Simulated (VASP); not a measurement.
# LaZn2 (Imma) in VASP: single point with PBEsol

Aim: the single point of LaZn2 with PBEsol.

Everything below comes from runs of VASP 6.6.1. Logs are shortened: lines on timing, memory, paths and dates and some standing lists are left out, and cuts for length are marked.

## (1) The cell of the first run

The structure is orthorhombic, space group Imma (No. 74). The conventional cell has a = 4.621 Å, b = 7.547 Å, c = 7.240 Å, α = 90.00°, β = 90.00°, γ = 90.00°. La (site symmetry mm2) has 12 Zn at 3.11 to 3.43 Å and 4 La at 3.66 to 3.85 Å within 4.1 Å. Zn (site symmetry m) has 4 Zn at 2.57 to 2.73 Å and 6 La at 3.11 to 3.43 Å within 3.5 Å.

## (2) Single point, PBEsol

INCAR

```
SYSTEM = LaZn2
PREC = Accurate ; ENCUT = 500
EDIFF = 1E-6 ; ISMEAR = 0
SIGMA = 0.05 ; LREAL = .FALSE.
LASPH = .TRUE. ; NELM = 200
ALGO = Normal ; ISIF = 2
LWAVE = .FALSE. ; LCHARG = .FALSE.
GGA = PS ; NBANDS = 44
GGA_COMPAT = .FALSE. ; LMAXMIX = 6
```

KPOINTS

```
Automatic mesh
0
G
  8 8 8
  0 0 0
```

POSCAR

```
LaZn2
1.0
   -2.3106803604      3.7736791466      3.6201969813
    2.3106803604     -3.7736791466      3.6201969813
    2.3106803604      3.7736791466     -3.6201969813
La Zn
2 4
Direct
    0.8037888303      0.5537888303      0.2500000000
    0.1962111697      0.4462111697      0.7500000000
    0.2317672741      0.1624074314      0.0693598427
    0.5930475888      0.1624074314      0.4306401573
    0.7682327259      0.8375925686      0.9306401573
    0.4069524112      0.8375925686      0.5693598427
```

Potentials or basis: VASP PAW PBE potentials, release 64 (La, Zn).

Run with:

```console
$ cat potpaw_PBE.64/La/POTCAR potpaw_PBE.64/Zn/POTCAR > POTCAR
$ mpirun -np 1 vasp_std > vasp.out
```

OUTCAR:

```text
SYSTEM = LaZn2
   PREC = Accurate
   ENCUT = 500
   EDIFF = 1E-6
   ISMEAR = 0
   LREAL = .FALSE.
   LASPH = .TRUE.
   NELM = 200
   ISIF = 2
   GGA = PS

 ion  position               nearest neighbor table
   1  0.804  0.554  0.250-   5 3.11   5 3.11   6 3.11   6 3.11   4 3.14   3 3.14   6 3.17   5 3.17
                             2 3.66   2 3.66
   2  0.196  0.446  0.750-   3 3.11   3 3.11   4 3.11   4 3.11   6 3.14   5 3.14   4 3.17   3 3.17
                             1 3.66   1 3.66
   3  0.232  0.162  0.069-   5 2.57   6 2.64   6 2.64   4 2.73   2 3.11   2 3.11   1 3.14   2 3.17

   4  0.593  0.162  0.431-   6 2.57   5 2.64   5 2.64   3 2.73   2 3.11   2 3.11   1 3.14   2 3.17

   5  0.768  0.838  0.931-   3 2.57   4 2.64   4 2.64   6 2.73   1 3.11   1 3.11   2 3.14   1 3.17

   6  0.407  0.838  0.569-   4 2.57   3 2.64   3 2.64   5 2.73   1 3.11   1 3.11   2 3.14   1 3.17

  LATTYP: Found a body centered orthorhombic cell.
 ALAT       =     4.6213607208
 B/A-ratio  =     1.5667233960
 C/A-ratio  =     1.6331463284

  Lattice vectors:

 A1 = (   2.3106803604,  -3.7736791466,  -3.6201969813)
 A2 = (  -2.3106803604,  -3.7736791466,   3.6201969813)
 A3 = (  -2.3106803604,   3.7736791466,  -3.6201969813)

Analysis of symmetry for initial positions (statically):
=====================================================================
 Subroutine PRICEL returns:
 Original cell was already a primitive cell.

 Routine SETGRP: Setting up the symmetry group for a
 body centered orthorhombic supercell.

 Subroutine GETGRP returns: Found  8 space group operations
 (whereof  4 operations were pure point group operations)
 out of a pool of  8 trial point group operations.

The static configuration has the point symmetry C_2h.
 The point group associated with its full space group is D_2h.

Analysis of symmetry for dynamics (positions and initial velocities):
=====================================================================
 Subroutine PRICEL returns:
 Original cell was already a primitive cell.

 Routine SETGRP: Setting up the symmetry group for a
 body centered orthorhombic supercell.

 Subroutine GETGRP returns: Found  8 space group operations
 (whereof  4 operations were pure point group operations)
 out of a pool of  8 trial point group operations.

The dynamic configuration has the point symmetry C_2h.
 The point group associated with its full space group is D_2h.

 Subroutine INISYM returns: Found  8 space group operations
 (whereof  4 operations are pure point group operations),
 and found     1 'primitive' translations

----------------------------------------------------------------------------------------

                                     Primitive cell

  volume of cell :     126.2691

  direct lattice vectors                    reciprocal lattice vectors
    -2.310680360  3.773679147  3.620196981     0.000000000  0.132496691  0.138114032
     2.310680360 -3.773679147  3.620196981     0.216386485  0.000000000  0.138114032
     2.310680360  3.773679147 -3.620196981     0.216386485  0.132496691  0.000000000

  length of vectors
     5.717143011  5.717143011  5.717143011     0.191391899  0.256707219  0.253729154

  position of ions in fractional coordinates (direct lattice)
     0.803788830  0.553788830  0.250000000
     0.196211170  0.446211170  0.750000000
     0.231767274  0.162407431  0.069359843
     0.593047589  0.162407431  0.430640157
     0.768232726  0.837592569  0.930640157
     0.406952411  0.837592569  0.569359843

  ion indices of the primitive-cell ions
   primitive index   ion index
                 1           1
                 2           2
                 3           3
                 4           4
                 5           5
                 6           6

----------------------------------------------------------------------------------------

 KPOINTS: Automatic mesh

Automatic generation of k-mesh.
 Grid dimensions read from file:
 generate k-points for:    8    8    8

 Generating k-lattice:

  Cartesian coordinates                     Fractional coordinates (reciprocal lattice)
     0.000000000  0.016562086  0.017264254     0.125000000 -0.000000000  0.000000000
     0.027048311  0.000000000  0.017264254    -0.000000000  0.125000000  0.000000000
     0.027048311  0.016562086  0.000000000     0.000000000 -0.000000000  0.125000000

  Length of vectors
     0.023923987  0.032088402  0.031716144

  Shift w.r.t. Gamma in fractional coordinates (k-lattice)
     0.000000000  0.000000000  0.000000000

 Subroutine IBZKPT returns following result:
 ===========================================

 Found     95 irreducible k-points:

 Following reciprocal coordinates:
            Coordinates               Weight
  0.000000  0.000000  0.000000      1.000000
  0.125000  0.000000  0.000000      4.000000
  0.250000  0.000000  0.000000      4.000000
  0.375000  0.000000 -0.000000      4.000000
  0.500000  0.000000  0.000000      2.000000
  0.000000  0.125000  0.000000      4.000000
[... 16 lines left out ...]
  0.125000  0.375000  0.000000      8.000000
  0.250000  0.375000 -0.000000      8.000000
 [... further k-points ...]
   k-points           NKPTS =     95   k-points in BZ     NKDIM =     95   number of bands    NBANDS=     44
   number of dos      NEDOS =    301   number of ions     NIONS =      6
   total plane-waves  NPLWV =  74088
   dimension x,y,z NGX =    42 NGY =   42 NGZ =   42
   dimension x,y,z NGXF=    84 NGYF=   84 NGZF=   84
   ions per type =               2   4
   NGX,Y,Z   is equivalent  to a cutoff of  12.21, 12.21, 12.21 a.u.
   NGXF,Y,Z  is equivalent  to a cutoff of  24.43, 24.43, 24.43 a.u.
 SYSTEM =  LaZn2
   PREC   = accura    normal or accurate (medium, high low for compatibility)
   ISTART =      0    job   : 0-new  1-cont  2-samecut
   ICHARG =      2    charge: 1-file 2-atom 10-const
   ISPIN  =      1    spin polarized calculation?
   LNONCOLLINEAR =      F non collinear calculations
   LSORBIT =      F    spin-orbit coupling
   LASPH  =      T    aspherical Exc in radial PAW
   ENCUT  =  500.0 eV  36.75 Ry    6.06 a.u.  10.42 10.42 10.42*2*pi/ulx,y,z
   NELM   =    200;   NELMIN=  2; NELMDL= -5     # of ELM steps
   EDIFF  = 0.1E-05   stopping-criterion for ELM
   LREAL  =      F    real-space projection
   EDIFFG = 0.1E-04   stopping-criterion for IOM
   NSW    =      0    number of steps for IOM
   IBRION =     -1    ionic relax: 0-MD 1-quasi-New 2-CG
   NFREE  =      0    steps in history (QN), initial steepest desc. (CG)
   ISIF   =      2    stress and relaxation
   ISYM   =      2    0-nonsym 1-usesym 2-fastsym
   POTIM  = 0.5000    time-step for ionic-motion
   TEBEG  =    0.0;   TEEND  =   0.0 temperature during run
   PSTRESS=    0.0 pullay stress
   NELECT =      70.0000    total number of electrons
   NUPDOWN=      -1.0000    fix difference up-down
   EMIN   =  10.00;   EMAX   =-10.00  energy-range for DOS
   EFERMI =   0.00;   METHOD = LEGACY
   ISMEAR =     0;   SIGMA  =   0.05  broadening in eV -4-tet -1-fermi 0-gaus
   EFERMI_NEDOS =   21; number of points for ismear=-14 and -15
   IALGO  =     38    algorithm
   IMIX   =      4    mixing-type and parameters
     AMIX     =   0.40;   BMIX     =  1.00
     AMIX_MAG =   1.60;   BMIX_MAG =  1.00
  volume/ion in A,a.u.               =      21.04       142.02
  Fermi-wavevector in a.u.,A,eV,Ry     =   1.344854  2.541406 24.607939  1.808632
  Thomas-Fermi vector in A             =   2.472814
   LORBIT       =      0    0 simple, 1 ext, 2 COOP (PROOUT), +10 PAW based schemes
   GGA     = PS    functional components
   LHFCALC =     F    Hartree Fock is set to
   AEXX    =    0.0000 exact exchange contribution
   IVDW    =     0    specifies the selected vdW correction
   LEPSILON=     F    determine dielectric tensor
   LRPA    =     F    only Hartree local field effects (RPA)
 non-spin polarized calculation
 Gauss-broadening in eV      SIGMA  =   0.05
  energy-cutoff  :      500.00
  volume of cell :      126.27
 maximum number of plane-waves:      3237
 NGX is ok and might be reduce to    42
   NGX = 21   NGY = 21   NGZ = 21

 number of electron      69.9999989 magnetization

 Free energy of the ion-electron system (eV)
  ---------------------------------------------------
  ext. energy  EPLUGINS =         0.00000000
  ---------------------------------------------------
  free energy    TOTEN  =       -19.15520915 eV

  energy without entropy =      -19.14896909  energy(sigma->0) =      -19.15208912

 E-fermi :   5.7867     XC(G=0): -10.9153

 val. band max:        5.7855546136   @ k =  -0.2500  -0.3750   0.1250
 cond. band min:       5.7898285116   @ k =  -0.2500   0.2500   0.2500
 fundamental gap:      0.0042738980
 Fermi energy:         5.7867450310

 k-point     1 :       0.0000    0.0000    0.0000
  band No.  band energies     occupation
      1     -26.7561      2.00000
      2     -26.6147      2.00000
      3     -10.8414      2.00000
      4     -10.6900      2.00000
      5     -10.5306      2.00000
      6     -10.3307      2.00000
[... 36 lines left out ...]
     43       7.9355      0.00000
     44       7.9995      0.00000

 k-point     2 :       0.1250    0.0000    0.0000
  band No.  band energies     occupation
      1     -26.7527      2.00000
      2     -26.6180      2.00000
      3     -10.8404      2.00000
      4     -10.6793      2.00000
      5     -10.5352      2.00000
      6     -10.3384      2.00000
[... 36 lines left out ...]
     43       7.9381      0.00000
     44       7.9918      0.00000

 k-point     3 :       0.2500    0.0000    0.0000
  band No.  band energies     occupation
      1     -26.7436      2.00000
      2     -26.6267      2.00000
      3     -10.8370      2.00000
      4     -10.6505      2.00000
      5     -10.5457      2.00000
      6     -10.3600      2.00000
[... 36 lines left out ...]
     43       7.9200      0.00000
     44       7.9804      0.00000

 k-point     4 :       0.3750    0.0000   -0.0000
  band No.  band energies     occupation
      1     -26.7330      2.00000
      2     -26.6371      2.00000
      3     -10.8317      2.00000
      4     -10.6153      2.00000
      5     -10.5554      2.00000
      6     -10.3882      2.00000
[... 882 lines left out ...]
     43       7.9706      0.00000
     44       8.0279      0.00000

 k-point    23 :       0.1250    0.3750    0.0000
  band No.  band energies     occupation
      1     -26.7083      2.00000
      2     -26.6518      2.00000
      3     -10.8930      2.00000
      4     -10.7856      2.00000
      5     -10.7342      2.00000
      6     -10.3230      2.00000
[... 36 lines left out ...]
     43       7.9800      0.00000
     44       8.0636      0.00000

 k-point    24 :       0.2500    0.3750   -0.0000
  band No.  band energies     occupation
      1     -26.6988      2.00000
      2     -26.6614      2.00000
      3     -10.8921      2.00000
      4     -10.7907      2.00000
      5     -10.6817      2.00000
      6     -10.3262      2.00000
[... 36 lines left out ...]
     43       8.0148      0.00000
     44       8.1119      0.00000

 [... further k-points ...]

------------------------ aborting loop because EDIFF is reached ----------------------------------------

  FORCE on cell =-STRESS in cart. coord.  units (eV):
  Direction    XX          YY          ZZ          XY          YZ          ZX
  --------------------------------------------------------------------------------------
  -------------------------------------------------------------------------------------
  Total        0.1166215      0.1082870      0.1171292      0.0000000     -0.0000000      0.0000000
  in kB        1.4797625      1.3740097      1.4862046      0.0000000     -0.0000000      0.0000000
  external PRESSURE =       1.4466589 kB  Pullay stress =       0.0000000 kB

 VOLUME and BASIS-vectors are now :
 -----------------------------------------------------------------------------
  energy-cutoff  :      500.00
  volume of cell :      126.27
      direct lattice vectors                 reciprocal lattice vectors
    -2.310680360  3.773679147  3.620196981     0.000000000  0.132496691  0.138114032
     2.310680360 -3.773679147  3.620196981     0.216386485  0.000000000  0.138114032
     2.310680360  3.773679147 -3.620196981     0.216386485  0.132496691  0.000000000

 POSITION                                       TOTAL-FORCE (eV/Angst)
 -----------------------------------------------------------------------------------
      0.00000      1.88684      4.00965        -0.000000     -0.000000      0.001528
      2.31068      1.88684     -0.38945         0.000000      0.000000     -0.001528
      0.00000      0.52348      1.17589        -0.000000     -0.004019      0.001314
     -0.00000      3.25020      1.17589        -0.000000      0.004019      0.001314
      2.31068      3.25020      2.44430         0.000000      0.004019     -0.001314
      2.31068      0.52348      2.44430         0.000000     -0.004019     -0.001314
 -----------------------------------------------------------------------------------
    total drift:                                0.000000      0.000000     -0.000000

  FREE ENERGIE OF THE ION-ELECTRON SYSTEM (eV)
  ---------------------------------------------------
  free  energy   TOTEN  =       -19.1552091457 eV

  energy  without entropy=      -19.1489690935  energy(sigma->0) =      -19.15208912
```

It took 20 min on 1 thread of Intel Xeon 8259CL, shared host; peak memory 0.57 GiB.

Results:

```
Free energy            : -19.1552 eV
Pressure               : 0.1 GPa
Largest force          : 0.004 eV/Å
Band gap on the k mesh : zero (bands 35 and 36 overlap by 1.72 eV)
```

Forces on the atoms (eV/Å):
```
La   0.000  0.000  0.002
La   0.000  0.000 -0.002
Zn   0.000 -0.004  0.001
Zn   0.000  0.004  0.001
Zn   0.000  0.004 -0.001
Zn   0.000 -0.004 -0.001
```

Caveat: the PAW data sets were made with another functional, which shifts forces and pressure a little; spin-orbit coupling is left out, which moves the levels of the heavy elements.
